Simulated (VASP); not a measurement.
# BaPtO3 (Pm-3m) in VASP: notebook

Aim: see how the results for BaPtO3 move with the level of theory and the settings. Levels: BLYP, LDA. Tasks: single point.

Everything below comes from runs of VASP 6.6.1. Logs are shortened: lines on timing, memory, paths and dates and some standing lists are left out, and cuts for length are marked.

**1. The crystal as given**

The structure is cubic, space group Pm-3m (No. 221). The conventional cell has a = 4.138 Å, b = 4.138 Å, c = 4.138 Å, α = 90.00°, β = 90.00°, γ = 90.00°. Around Ba (site symmetry m-3m) lie 12 O at 2.93 Å. Pt (site symmetry m-3m) has 6 O at 2.07 Å as nearest neighbours. O (site symmetry 4/mmm) has 2 Pt at 2.07 Å as nearest neighbours.

The cell comes from a database or a generator and needn't be the stable form of this composition.

**2. Single point, BLYP**

Input file INCAR:

```
SYSTEM = BaPtO3
PREC     = Accurate       ! precision mode
ENCUT    = 520            ! plane-wave cutoff, eV
EDIFF    = 1E-6           ! SCF threshold, eV
ISMEAR   = -1             ! smearing method
SIGMA    = 0.1            ! smearing width, eV
LREAL    = .FALSE.        ! projectors in reciprocal space
LASPH    = .TRUE.         ! aspherical terms in the spheres
NELM     = 100            ! most SCF steps
ALGO     = Normal         ! electronic algorithm
ISIF     = 2              ! what is computed and relaxed
LWAVE    = .FALSE.        ! write WAVECAR
LCHARG   = .FALSE.        ! write CHGCAR
GGA      = B5             ! functional
ALDAX    = 1.0          
AGGAX    = 1.0          
AGGAC    = 1.0          
ALDAC    = 0.0          
NBANDS   = 27             ! bands
```

Input file KPOINTS:

```
Automatic mesh
0
G
  6 6 6
  0 0 0
```

Input file POSCAR:

```
BaPtO3
1.0
    4.1381800000      0.0000000000      0.0000000000
    0.0000000000      4.1381800000      0.0000000000
    0.0000000000      0.0000000000      4.1381800000
Ba Pt O
1 1 3
Direct
    0.0000000000      0.0000000000      0.0000000000
    0.5000000000      0.5000000000      0.5000000000
    0.5000000000      0.5000000000      0.0000000000
    0.5000000000      0.0000000000      0.5000000000
    0.0000000000      0.5000000000      0.5000000000
```

Potentials or basis: VASP PAW PBE potentials, release 64 (Ba_sv, Pt, O).

Started as:

```bash
cat potpaw_PBE.64/Ba_sv/POTCAR potpaw_PBE.64/Pt/POTCAR potpaw_PBE.64/O/POTCAR > POTCAR
mpirun -np 1 vasp_std > vasp.out
```

OUTCAR:

```text
SYSTEM = BaPtO3
   PREC = Accurate
   ENCUT = 520
   EDIFF = 1E-6
   ISMEAR = -1
   LREAL = .FALSE.
   LASPH = .TRUE.
   NELM = 100
   ISIF = 2
   GGA = B5

 ion  position               nearest neighbor table
   1  0.000  0.000  0.000-   3 2.93   4 2.93   5 2.93   4 2.93   5 2.93   3 2.93   5 2.93   5 2.93
                             3 2.93   4 2.93   4 2.93   3 2.93   2 3.58   2 3.58   2 3.58   2 3.58
   2  0.500  0.500  0.500-   3 2.07   4 2.07   5 2.07   3 2.07   4 2.07   5 2.07   1 3.58   1 3.58
                             1 3.58   1 3.58   1 3.58   1 3.58   1 3.58   1 3.58
   3  0.500  0.500  0.000-   2 2.07   2 2.07   1 2.93   1 2.93   1 2.93   1 2.93
   4  0.500  0.000  0.500-   2 2.07   2 2.07   1 2.93   1 2.93   1 2.93   1 2.93
   5  0.000  0.500  0.500-   2 2.07   2 2.07   1 2.93   1 2.93   1 2.93   1 2.93

  LATTYP: Found a simple cubic cell.
 ALAT       =     4.1381800000

  Lattice vectors:

 A1 = (   4.1381800000,   0.0000000000,   0.0000000000)
 A2 = (   0.0000000000,   4.1381800000,   0.0000000000)
 A3 = (   0.0000000000,   0.0000000000,   4.1381800000)

Analysis of symmetry for initial positions (statically):
=====================================================================
 Subroutine PRICEL returns:
 Original cell was already a primitive cell.

 Routine SETGRP: Setting up the symmetry group for a
 simple cubic supercell.

 Subroutine GETGRP returns: Found 48 space group operations
 (whereof 48 operations were pure point group operations)
 out of a pool of 48 trial point group operations.

The static configuration has the point symmetry O_h .

Analysis of symmetry for dynamics (positions and initial velocities):
=====================================================================
 Subroutine PRICEL returns:
 Original cell was already a primitive cell.

 Routine SETGRP: Setting up the symmetry group for a
 simple cubic supercell.

 Subroutine GETGRP returns: Found 48 space group operations
 (whereof 48 operations were pure point group operations)
 out of a pool of 48 trial point group operations.

The dynamic configuration has the point symmetry O_h .

 Subroutine INISYM returns: Found 48 space group operations
 (whereof 48 operations are pure point group operations),
 and found     1 'primitive' translations

----------------------------------------------------------------------------------------

                                     Primitive cell

  volume of cell :      70.8644

  direct lattice vectors                    reciprocal lattice vectors
     4.138180000  0.000000000  0.000000000     0.241652127  0.000000000  0.000000000
     0.000000000  4.138180000  0.000000000     0.000000000  0.241652127  0.000000000
     0.000000000  0.000000000  4.138180000     0.000000000  0.000000000  0.241652127

  length of vectors
     4.138180000  4.138180000  4.138180000     0.241652127  0.241652127  0.241652127

  position of ions in fractional coordinates (direct lattice)
     0.000000000  0.000000000  0.000000000
     0.500000000  0.500000000  0.500000000
     0.500000000  0.500000000  0.000000000
     0.500000000  0.000000000  0.500000000
     0.000000000  0.500000000  0.500000000

  ion indices of the primitive-cell ions
   primitive index   ion index
                 1           1
                 2           2
                 3           3
                 4           4
                 5           5

----------------------------------------------------------------------------------------

 KPOINTS: Automatic mesh

Automatic generation of k-mesh.
 Grid dimensions read from file:
 generate k-points for:    6    6    6

 Generating k-lattice:

  Cartesian coordinates                     Fractional coordinates (reciprocal lattice)
     0.040275355  0.000000000  0.000000000     0.166666667  0.000000000  0.000000000
     0.000000000  0.040275355  0.000000000     0.000000000  0.166666667  0.000000000
     0.000000000  0.000000000  0.040275355     0.000000000  0.000000000  0.166666667

  Length of vectors
     0.040275355  0.040275355  0.040275355

  Shift w.r.t. Gamma in fractional coordinates (k-lattice)
     0.000000000  0.000000000  0.000000000

 Subroutine IBZKPT returns following result:
 ===========================================

 Found     20 irreducible k-points:

 Following reciprocal coordinates:
            Coordinates               Weight
  0.000000  0.000000  0.000000      1.000000
  0.166667  0.000000  0.000000      6.000000
  0.333333  0.000000  0.000000      6.000000
  0.500000  0.000000  0.000000      3.000000
  0.166667  0.166667  0.000000     12.000000
  0.333333  0.166667  0.000000     24.000000
[... 12 lines left out ...]
  0.500000  0.500000  0.333333      6.000000
  0.500000  0.500000  0.500000      1.000000
   k-points           NKPTS =     20   k-points in BZ     NKDIM =     20   number of bands    NBANDS=     27
   number of dos      NEDOS =    301   number of ions     NIONS =      5
   total plane-waves  NPLWV =  32768
   dimension x,y,z NGX =    32 NGY =   32 NGZ =   32
   dimension x,y,z NGXF=    64 NGYF=   64 NGZF=   64
   ions per type =               1   1   3
   NGX,Y,Z   is equivalent  to a cutoff of  12.86, 12.86, 12.86 a.u.
   NGXF,Y,Z  is equivalent  to a cutoff of  25.71, 25.71, 25.71 a.u.
 SYSTEM =  BaPtO3
   PREC   = accura    normal or accurate (medium, high low for compatibility)
   ISTART =      0    job   : 0-new  1-cont  2-samecut
   ICHARG =      2    charge: 1-file 2-atom 10-const
   ISPIN  =      1    spin polarized calculation?
   LNONCOLLINEAR =      F non collinear calculations
   LSORBIT =      F    spin-orbit coupling
   LASPH  =      T    aspherical Exc in radial PAW
   ENCUT  =  520.0 eV  38.22 Ry    6.18 a.u.   7.69  7.69  7.69*2*pi/ulx,y,z
   NELM   =    100;   NELMIN=  2; NELMDL= -5     # of ELM steps
   EDIFF  = 0.1E-05   stopping-criterion for ELM
   LREAL  =      F    real-space projection
   EDIFFG = 0.1E-04   stopping-criterion for IOM
   NSW    =      0    number of steps for IOM
   IBRION =     -1    ionic relax: 0-MD 1-quasi-New 2-CG
   NFREE  =      0    steps in history (QN), initial steepest desc. (CG)
   ISIF   =      2    stress and relaxation
   ISYM   =      2    0-nonsym 1-usesym 2-fastsym
   POTIM  = 0.5000    time-step for ionic-motion
   TEBEG  =    0.0;   TEEND  =   0.0 temperature during run
   PSTRESS=    0.0 pullay stress
   NELECT =      38.0000    total number of electrons
   NUPDOWN=      -1.0000    fix difference up-down
   EMIN   =  10.00;   EMAX   =-10.00  energy-range for DOS
   EFERMI =   0.00;   METHOD = LEGACY
   ISMEAR =    -1;   SIGMA  =   0.10  broadening in eV -4-tet -1-fermi 0-gaus
   EFERMI_NEDOS =   21; number of points for ismear=-14 and -15
   IALGO  =     38    algorithm
   IMIX   =      4    mixing-type and parameters
     AMIX     =   0.40;   BMIX     =  1.00
     AMIX_MAG =   1.60;   BMIX_MAG =  1.00
  volume/ion in A,a.u.               =      14.17        95.64
  Fermi-wavevector in a.u.,A,eV,Ry     =   1.330026  2.513384 24.068271  1.768968
  Thomas-Fermi vector in A             =   2.459144
   LORBIT       =      0    0 simple, 1 ext, 2 COOP (PROOUT), +10 PAW based schemes
   GGA     = B5    functional components
   LHFCALC =     F    Hartree Fock is set to
   AEXX    =    0.0000 exact exchange contribution
   IVDW    =     0    specifies the selected vdW correction
   LEPSILON=     F    determine dielectric tensor
   LRPA    =     F    only Hartree local field effects (RPA)
 non-spin polarized calculation
  energy-cutoff  :      520.00
  volume of cell :       70.86
 maximum number of plane-waves:      1935
 NGX is ok and might be reduce to    32
   NGX = 15   NGY = 15   NGZ = 15

 number of electron      38.0000018 magnetization

 Free energy of the ion-electron system (eV)
  ---------------------------------------------------
  ext. energy  EPLUGINS =         0.00000000
  ---------------------------------------------------
  free energy    TOTEN  =       -27.50460147 eV

  energy without entropy =      -27.36614380  energy(sigma->0) =      -27.43537264

 E-fermi :   4.6687     XC(G=0): -10.5218

 val. band max:        4.6517979283   @ k =   0.5000   0.3333   0.3333
 cond. band min:       4.7120459196   @ k =   0.5000   0.5000   0.1667
 fundamental gap:      0.0602479913
 Fermi energy:         4.6686668270

 k-point     1 :       0.0000    0.0000    0.0000
  band No.  band energies     occupation
      1     -21.1593      2.00000
      2     -13.4138      2.00000
      3     -12.6742      2.00000
      4     -12.6742      2.00000
      5      -6.3242      2.00000
      6      -6.3242      2.00000
[... 19 lines left out ...]
     26      12.0040      0.00000
     27      12.0040      0.00000

 k-point     2 :       0.1667    0.0000    0.0000
  band No.  band energies     occupation
      1     -21.1421      2.00000
      2     -13.3956      2.00000
      3     -12.6685      2.00000
      4     -12.6437      2.00000
      5      -6.2981      2.00000
      6      -6.2981      2.00000
[... 19 lines left out ...]
     26      12.2308      0.00000
     27      12.2308      0.00000

 k-point     3 :       0.3333    0.0000    0.0000
  band No.  band energies     occupation
      1     -21.1071      2.00000
      2     -13.4164      2.00000
      3     -12.6569      2.00000
      4     -12.5059      2.00000
      5      -6.2446      2.00000
      6      -6.2446      2.00000
[... 19 lines left out ...]
     26      12.6372      0.00000
     27      12.6372      0.00000

 k-point     4 :       0.5000    0.0000    0.0000
  band No.  band energies     occupation
      1     -21.0894      2.00000
      2     -13.4478      2.00000
      3     -12.6507      2.00000
      4     -12.4038      2.00000
      5      -6.2173      2.00000
      6      -6.2173      2.00000
[... 19 lines left out ...]
     26      12.8117      0.00000
     27      12.8210      0.00000
[... 396 lines left out ...]
      4     -12.4751      2.00000
      5      -6.7023      2.00000
      6      -6.6358      2.00000
[... 19 lines left out ...]
     26      13.2608      0.00000
     27      15.3447      0.00000

 k-point    19 :       0.5000    0.5000    0.3333
  band No.  band energies     occupation
      1     -21.0078      2.00000
      2     -12.5837      2.00000
      3     -12.4636      2.00000
      4     -12.4636      2.00000
      5      -6.7365      2.00000
      6      -6.7365      2.00000
[... 19 lines left out ...]
     26      13.6104      0.00000
     27      15.5545      0.00000

 k-point    20 :       0.5000    0.5000    0.5000
  band No.  band energies     occupation
      1     -20.9974      2.00000
      2     -12.4348      2.00000
      3     -12.4348      2.00000
      4     -12.4348      2.00000
      5      -6.8502      2.00000
      6      -6.8501      2.00000
[... 19 lines left out ...]
     26      13.4897      0.00000
     27      15.5464      0.00000

------------------------ aborting loop because EDIFF is reached ----------------------------------------

  FORCE on cell =-STRESS in cart. coord.  units (eV):
  Direction    XX          YY          ZZ          XY          YZ          ZX
  --------------------------------------------------------------------------------------
  -------------------------------------------------------------------------------------
  Total        2.8595971      2.8595971      2.8595971     -0.0000000      0.0000000     -0.0000000
  in kB       64.6527945     64.6527945     64.6527945     -0.0000000      0.0000000     -0.0000000
  external PRESSURE =      64.6527945 kB  Pullay stress =       0.0000000 kB

 VOLUME and BASIS-vectors are now :
 -----------------------------------------------------------------------------
  energy-cutoff  :      520.00
  volume of cell :       70.86
      direct lattice vectors                 reciprocal lattice vectors
     4.138180000  0.000000000  0.000000000     0.241652127  0.000000000  0.000000000
     0.000000000  4.138180000  0.000000000     0.000000000  0.241652127  0.000000000
     0.000000000  0.000000000  4.138180000     0.000000000  0.000000000  0.241652127

 POSITION                                       TOTAL-FORCE (eV/Angst)
 -----------------------------------------------------------------------------------
      0.00000      0.00000      0.00000         0.000000      0.000000      0.000000
      2.06909      2.06909      2.06909         0.000000      0.000000      0.000000
      2.06909      2.06909      0.00000         0.000000      0.000000      0.000000
      2.06909      0.00000      2.06909         0.000000      0.000000      0.000000
      0.00000      2.06909      2.06909         0.000000      0.000000      0.000000
 -----------------------------------------------------------------------------------
    total drift:                                0.000000     -0.000000     -0.000000

  FREE ENERGIE OF THE ION-ELECTRON SYSTEM (eV)
  ---------------------------------------------------
  free  energy   TOTEN  =       -27.5046014681 eV

  energy  without entropy=      -27.3661438022  energy(sigma->0) =      -27.43537264
```

It took 24 s on 1 thread of Intel Xeon 6975P-C (Granite Rapids), shared host; peak memory 0.19 GiB.

What came out:

| Property | Result |
| --- | --- |
| Free energy | -27.5046 eV |
| Pressure | 6.5 GPa |
| Band gap on the k mesh | none (metal or under the smearing width) |

Caveat: the PAW data sets were made with another functional, which shifts forces and pressure a little.

**3. Single point, LDA**

Input file INCAR:

```
PREC = Accurate
ENCUT = 520
EDIFF = 1E-7
ISMEAR = -1
SIGMA = 0.1
LREAL = F
LASPH = T
NELM = 100
ALGO = Normal
ISIF = 2
LWAVE = F
LCHARG = F
NBANDS = 27
```

Input file KPOINTS:

```
Automatic mesh
0
Gamma
  6 6 6
```

POSCAR is that of step 2.

Potentials or basis: VASP PAW LDA potentials, release 64 (Ba_sv, Pt, O).

Started as:

```bash
cat potpaw_LDA.64/Ba_sv/POTCAR potpaw_LDA.64/Pt/POTCAR potpaw_LDA.64/O/POTCAR > POTCAR
mpirun -np 1 vasp_std > vasp.out
```

It took 13 s on 1 thread of Intel Xeon 6975P-C (Granite Rapids), shared host; peak memory 0.17 GiB.

Results (log left out):

| Quantity | Value |
| --- | --- |
| Free energy | -33.9783 eV |
| Pressure | -11.0 GPa |
| Band gap on the k mesh | none (metal or under the smearing width) |

Levels at points of the mesh, in eV from the Fermi level:
```csv
k point,band 15,band 16,band 17,band 18,band 19,band 20,band 21,band 22,band 23,band 24
"(0.00, 0.00, 0.00)",-1.98,-1.98,-1.47,-1.47,-1.47,-1.27,-1.27,3.96,4.04,4.04
"(0.50, 0.00, 0.00)",-2.67,-2.04,-2.04,-1.26,-0.07,-0.07,1.27,5.80,6.15,6.97
"(0.50, 0.50, 0.00)",-1.94,-1.08,-0.26,-0.26,-0.17,-0.08,4.49,6.32,6.83,8.35
"(0.50, 0.50, 0.50)",-1.01,-1.01,0.43,0.43,0.43,4.49,4.49,5.25,5.25,5.25
```
